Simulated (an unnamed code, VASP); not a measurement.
## MnO (Manganosite): VASP beside the unnamed code

Wanted: the spread between two codes on one cell, functional and k mesh. The cell comes out of the VASP series on this material, whose earlier steps may have relaxed, scaled or displaced it; both programs get it as it stands.

Main program and level: unnamed code; plane waves, with VASP 6.6.1 beside it; single point at LDA, DFT+U and band structure at LDA, DFT+U.

## Step 1: The structure

The structure is cubic, space group Fm-3m (No. 225). The conventional cell has a = 4.446 Å, b = 4.446 Å, c = 4.446 Å, α = 90.00°, β = 90.00°, γ = 90.00°. Nearest to Mn lie 6 O at 2.22 Å. Nearest to O lie 6 Mn at 2.22 Å. Farther neighbours and most contacts between anions are not listed.

Structure file:

```xyz
4
Lattice="0.0000 2.2230 2.2230 2.2230 0.0000 2.2230 4.4460 4.4460 0.0000" Properties=species:S:1:pos:R:3 pbc="T T T"
Mn    0.0000    0.0000    0.0000
Mn    2.2230    2.2230    0.0000
O     2.2230    2.2230    2.2230
O     4.4460    4.4460    2.2230
```

## Step 2: VASP: single point, LDA, DFT+U

With cell and atoms fixed, the geometry can't cause a difference; cores, projectors, grids and the points listed under the comparison can.

Lines of VASP's logs that name or quote its potential files are left out.

Input file INCAR:

```
SYSTEM = MnO
PREC = Accurate
ENCUT = 520
EDIFF = 1E-06
NELM = 100
ISMEAR = 0
SIGMA = 0.05
LREAL = .FALSE.
ALGO = Normal
GGA = CA
NBANDS = 27
ISPIN = 2
MAGMOM = 4 -4 0 0
LDAU = .TRUE.
LDAUTYPE = 2
LDAUL = 2 -1
LDAUU = 5 0
LDAUJ = 0 0
LDAUPRINT = 1
LASPH = .TRUE.
LMAXMIX = 4
LORBIT = 11
LWAVE = .FALSE.
LCHARG = .FALSE.
KPAR = 4
ISIF = 2
```

Input file POSCAR:

```
MnO
1.0
    0.0000000000      2.2230000000      2.2230000000
    2.2230000000      0.0000000000      2.2230000000
    4.4460000000      4.4460000000      0.0000000000
Mn O
2 2
Direct
    0.0000000000      0.0000000000      0.0000000000
    0.0000000000      0.0000000000      0.5000000000
    0.5000000000      0.5000000000      0.2500000000
    0.5000000000      0.5000000000      0.7500000000
```

Input file KPOINTS:

```
Automatic mesh
0
Gamma
9 9 9
0 0 0
```

PAW data sets: Mn_pv and O (LDA family, release 64).

Command:

```bash
$ mpirun -np 4 vasp_std
```

Numbers of over 12 decimals in the logs are rounded to 6 here.

What it wrote:

```text
[banner, memory and clock lines left out]
running    4 mpi-ranks, on    1 nodes
 distrk:  each k-point on    1 cores,    4 groups
 distr:  one band on    1 cores,    1 groups

 POSCAR found type information on POSCAR MnO
 POSCAR found :  2 types and       4 ions
 LDA part: xc-table for (Slater(with rela. corr.)+CA(PZ))
 , standard interpolation
 POSCAR, INCAR and KPOINTS ok, starting setup
 FFT: planning ... GRIDC
 FFT: planning ... GRID_SOFT
 FFT: planning ... GRID
 WAVECAR not read
 entering main loop
       N       E                     dE             d eps       ncg     rms          rms(c)
DAV:   1     0.449188362079E+03    0.44919E+03   -0.21672E+04  9396   0.173E+03
DAV:   2     0.598982005145E+01   -0.44320E+03   -0.42424E+03  9412   0.488E+02
DAV:   3    -0.320530330497E+02   -0.38043E+02   -0.37387E+02  9939   0.151E+02
DAV:   4    -0.329033184124E+02   -0.85029E+00   -0.84628E+00 10157   0.237E+01
DAV:   5    -0.329133477871E+02   -0.10029E-01   -0.10026E-01  9960   0.278E+00    0.205E+01
DAV:   6    -0.317118921198E+02    0.12015E+01   -0.29979E+01 10197   0.525E+01    0.200E+01
DAV:   7    -0.327206862307E+02   -0.10088E+01   -0.34664E+00  9326   0.235E+01    0.116E+01
DAV:   8    -0.326513596511E+02    0.69327E-01   -0.80532E-01 10156   0.631E+00    0.884E+00
DAV:   9    -0.327066884084E+02   -0.55329E-01   -0.10480E-01  9639   0.343E+00    0.135E+00
DAV:  10    -0.326992766551E+02    0.74118E-02   -0.34400E-02 10918   0.167E+00    0.364E-01
DAV:  11    -0.327005083984E+02   -0.12317E-02   -0.65499E-03  9629   0.665E-01    0.152E-01
DAV:  12    -0.327006541069E+02   -0.14571E-03   -0.37169E-04  9978   0.275E-01    0.778E-02
DAV:  13    -0.327006265615E+02    0.27545E-04   -0.76036E-05  9784   0.107E-01    0.556E-02
DAV:  14    -0.327006304515E+02   -0.38900E-05   -0.42392E-06  8804   0.277E-02    0.256E-02
DAV:  15    -0.327006310819E+02   -0.63043E-06   -0.94840E-07  5147   0.129E-02
   1 F= -.32700631E+02 E0= -.32700631E+02  d E =-.170044E-19  mag=    -0.0000
```

OUTCAR, selected parts (step 2):

```text
ion  position               nearest neighbor table
   1  0.000  0.000  0.000-   4 2.22   3 2.22   4 2.22   3 2.22   4 2.22   3 2.22   2 3.14   2 3.14
                             2 3.14   2 3.14   2 3.14   2 3.14
   2  0.000  0.000  0.500-   3 2.22   3 2.22   4 2.22   3 2.22   4 2.22   4 2.22   1 3.14   1 3.14
                             1 3.14   1 3.14   1 3.14   1 3.14
   3  0.500  0.500  0.250-   1 2.22   1 2.22   2 2.22   1 2.22   2 2.22   2 2.22
   4  0.500  0.500  0.750-   2 2.22   1 2.22   2 2.22   1 2.22   2 2.22   1 2.22

  LATTYP: Found a trigonal (rhomboedric) cell.
 ALAT       =     5.4452156982
 COS(alpha) =     0.8333333333

 Subroutine GETGRP returns: Found 12 space group operations
 (whereof 12 operations were pure point group operations)

The static configuration has the point symmetry D_3d.

 Found     85 irreducible k-points:

   k-points           NKPTS =     85   k-points in BZ     NKDIM =     85   number of bands    NBANDS=     27

   dimension x,y,z NGX =    24 NGY =   24 NGZ =   48
   dimension x,y,z NGXF=    48 NGYF=   48 NGZF=   96

   ENCUT  =  520.0 eV  38.22 Ry    6.18 a.u.   5.85  5.85 11.69*2*pi/ulx,y,z

   NELECT =      38.0000    total number of electrons

 k-points in reciprocal lattice and weights: Automatic mesh
   0.00000000  0.00000000  0.00000000       0.001
   0.11111111  0.00000000  0.00000000       0.008
   0.22222222  0.00000000  0.00000000       0.008
   0.33333333  0.00000000  0.00000000       0.008
   0.44444444  0.00000000  0.00000000       0.008
   0.11111111  0.11111111  0.00000000       0.008
   0.22222222  0.11111111  0.00000000       0.016
   0.33333333  0.11111111  0.00000000       0.016
   0.44444444  0.11111111  0.00000000       0.016
[...]
0.0000 -0.0011 -0.0000  0.0011  0.0796

spin component  2

  0.9379 -0.0001 -0.0008 -0.0001 -0.0000
 -0.0001  0.9379 -0.0004  0.0001  0.0007
 -0.0008 -0.0004  0.9774 -0.0004 -0.0000
 -0.0001  0.0001 -0.0004  0.9379 -0.0007
 -0.0000  0.0007 -0.0000 -0.0007  0.9774

 occupancies and eigenvectors

  o =  0.0205  v =  0.5774 -0.5774 -0.0000 -0.5774  0.0000  0.0000  0.0000  0.0000  0.0000  0.0000      0.0000  0.0000  0.0000  0.0000  0.0000  0.0000  0.0000  0.0000  0.0000  0.0000
  o =  0.0208  v = -0.6651  0.0771  0.0220 -0.7423  0.0157  0.0000  0.0000  0.0000  0.0000  0.0000      0.0000  0.0000  0.0000  0.0000  0.0000  0.0000  0.0000  0.0000  0.0000  0.0000
  o =  0.0208  v =  0.4731  0.8125 -0.0157 -0.3395  0.0220  0.0000  0.0000  0.0000  0.0000  0.0000      0.0000  0.0000  0.0000  0.0000  0.0000  0.0000  0.0000  0.0000  0.0000  0.0000
  o =  0.0797  v =  0.0156 -0.0057  0.7068  0.0213  0.7068  0.0000  0.0000  0.0000  0.0000  0.0000      0.0000  0.0000  0.0000  0.0000  0.0000  0.0000  0.0000  0.0000  0.0000  0.0000
  o =  0.0797  v = -0.0156 -0.0213 -0.7068  0.0057  0.7068  0.0000  0.0000  0.0000  0.0000  0.0000      0.0000  0.0000  0.0000  0.0000  0.0000  0.0000  0.0000  0.0000  0.0000  0.0000
  o =  0.9378  v =  0.0000  0.0000  0.0000  0.0000  0.0000  0.7875  0.5796  0.0242  0.2079 -0.0066      0.0000  0.0000  0.0000  0.0000  0.0000  0.0000  0.0000  0.0000  0.0000  0.0000
  o =  0.9378  v =  0.0000  0.0000  0.0000  0.0000  0.0000 -0.2146  0.5747 -0.0066 -0.7893 -0.0242      0.0000  0.0000  0.0000  0.0000  0.0000  0.0000  0.0000  0.0000  0.0000  0.0000
  o =  0.9380  v =  0.0000  0.0000  0.0000  0.0000  0.0000 -0.5774  0.5774  0.0000  0.5774  0.0000      0.0000  0.0000  0.0000  0.0000  0.0000  0.0000  0.0000  0.0000  0.0000  0.0000
  o =  0.9774  v =  0.0000  0.0000  0.0000  0.0000  0.0000  0.0205  0.0102 -0.9997  0.0102 -0.0000      0.0000  0.0000  0.0000  0.0000  0.0000  0.0000  0.0000  0.0000  0.0000  0.0000
  o =  0.9774  v =  0.0000  0.0000  0.0000  0.0000  0.0000  0.0000  0.0178 -0.0000 -0.0178  0.9997      0.0000  0.0000  0.0000  0.0000  0.0000  0.0000  0.0000  0.0000  0.0000  0.0000

 average (electrostatic) potential at core
       1 -67.9825       2 -67.9825       3 -69.6339       4 -69.6339

 E-fermi :   5.8690

 spin component 1
 k-point     1 :       0.0000    0.0000    0.0000
  band No.  band energies     occupation
    ...
     15       3.9626      1.00000
     16       3.9626      1.00000
     17       3.9645      1.00000
     18       4.9823      1.00000
     19       4.9823      1.00000
     20       7.4186      0.00000
     21      10.4046      0.00000
     22      10.5427      0.00000
     23      10.5427      0.00000
     24      11.1801      0.00000
    ...

 k-point     2 :       0.1111    0.0000    0.0000
  band No.  band energies     occupation
    ...
     15       3.4146      1.00000
     16       3.7513      1.00000
     17       3.8351      1.00000
     18       5.1166      1.00000
     19       5.1500      1.00000
     20       8.2013      0.00000
     21      10.1964      0.00000
     22      10.5026      0.00000
     23      10.6505      0.00000
     24      11.2490      0.00000
    ...

 k-point     3 :       0.2222    0.0000    0.0000
  band No.  band energies     occupation
    ...
     15       2.9030      1.00000
     16       3.5383      1.00000
     17       3.6744      1.00000
     18       5.2892      1.00000
     19       5.3263      1.00000
     20       9.4679      0.00000
     21       9.9311      0.00000
     22      10.7433      0.00000
     23      10.9276      0.00000
     24      11.3692      0.00000
    ...

 k-point     4 :       0.3333    0.0000    0.0000
  band No.  band energies     occupation
    ...
     15       2.8700      1.00000
     16       3.4908      1.00000
     17       3.5071      1.00000
     18       5.3012      1.00000
     19       5.3472      1.00000
     20       9.5291      0.00000
     21      10.5841      0.00000
     22      11.2226      0.00000
     23      11.2617      0.00000
     24      11.6147      0.00000
    ...

 k-point     5 :       0.4444    0.0000    0.0000
  band No.  band energies     occupation
    ...
     15       2.8970      1.00000
     16       3.2083      1.00000
     17       3.4809      1.00000
     18       5.2059      1.00000
     19       5.3166      1.00000
     20       9.4744      0.00000
     21      11.0612      0.00000
     22      11.4403      0.00000
     23      11.5036      0.00000
     24      11.7831      0.00000
    ...

 k-point     6 :       0.1111    0.1111    0.0000
  band No.  band energies     occupation
    ...
     15       3.1151      1.00000
     16       3.9716      1.00000
     17       4.0363      1.00000
     18       4.9834      1.00000
     19       4.9902      1.00000
     20       8.4371      0.00000
     21      10.3293      0.00000
     22      10.3339      0.00000
     23      10.6286      0.00000
     24      11.2423      0.00000
    ...

  Total       -1.8448460     -1.8448460     -1.8448460     -0.2382705      0.2382705      0.2382705
  in kB      -67.2654922    -67.2654922    -67.2654922     -8.6876517      8.6876517      8.6876517
  external PRESSURE =     -67.2654922 kB  Pullay stress =       0.0000000 kB

  energy-cutoff  :      520.00
  volume of cell :       43.94
      direct lattice vectors                 reciprocal lattice vectors
     0.000000000  2.223000000  2.223000000    -0.224921278  0.224921278  0.224921278
     2.223000000  0.000000000  2.223000000     0.224921278 -0.224921278  0.224921278
     4.446000000  4.446000000  0.000000000     0.112460639  0.112460639 -0.112460639

 POSITION                                       TOTAL-FORCE (eV/Angst)
 -----------------------------------------------------------------------------------
      0.00000      0.00000      0.00000         0.000000      0.000000      0.000000
      2.22300      2.22300      0.00000        -0.000000      0.000000      0.000000
      2.22300      2.22300      2.22300         0.000000     -0.000000     -0.000000
      4.44600      4.44600      2.22300        -0.000000     -0.000000     -0.000000
 -----------------------------------------------------------------------------------
    total drift:                                0.000000      0.000000     -0.000000

  FREE ENERGIE OF THE ION-ELECTRON SYSTEM (eV)
  ---------------------------------------------------
  free  energy   TOTEN  =       -32.7006310819 eV

  energy  without entropy=      -32.7006310819  energy(sigma->0) =      -32.70063108

 total charge
# of ion       s       p       d       tot
------------------------------------------
    1        0.214   6.188   4.969  11.370
    2        0.214   6.188   4.969  11.370
    3        1.543   3.430   0.000   4.972
    4        1.543   3.430   0.000   4.972
--------------------------------------------------
tot          3.512  19.234   9.939  32.685

 magnetization (x)
# of ion       s       p       d       tot
------------------------------------------
    1        0.014   0.015   4.537   4.566
    2       -0.014  -0.015  -4.537  -4.566
    3        0.000   0.000   0.000   0.000
    4        0.000   0.000   0.000   0.000
--------------------------------------------------
tot          0.000   0.000   0.000   0.000

[... 1 further part left out ...]
```

The magnetic state follows from one typed start and may not be the lowest. The gap is read on the k-mesh alone, so it is an upper bound where the band edges lie off the mesh. At this level the cell is under a tension of 6.7 GPa, so at these settings it is away from equilibrium.

(Part 1 of 2 ends here.)

[Lines on the potential files, build, host, timing and source positions are cut from VASP's logs without a mark.]

[Logs are printed without paths, hosts, clocks, repeated set-up lines and the standing remarks that a program may print on its own settings, such as how far it seeks lower states.]

[Hosts, paths, dates, database ids (printed as entryN), source tags and the programs' standing remarks are cut or masked in the printed files.]
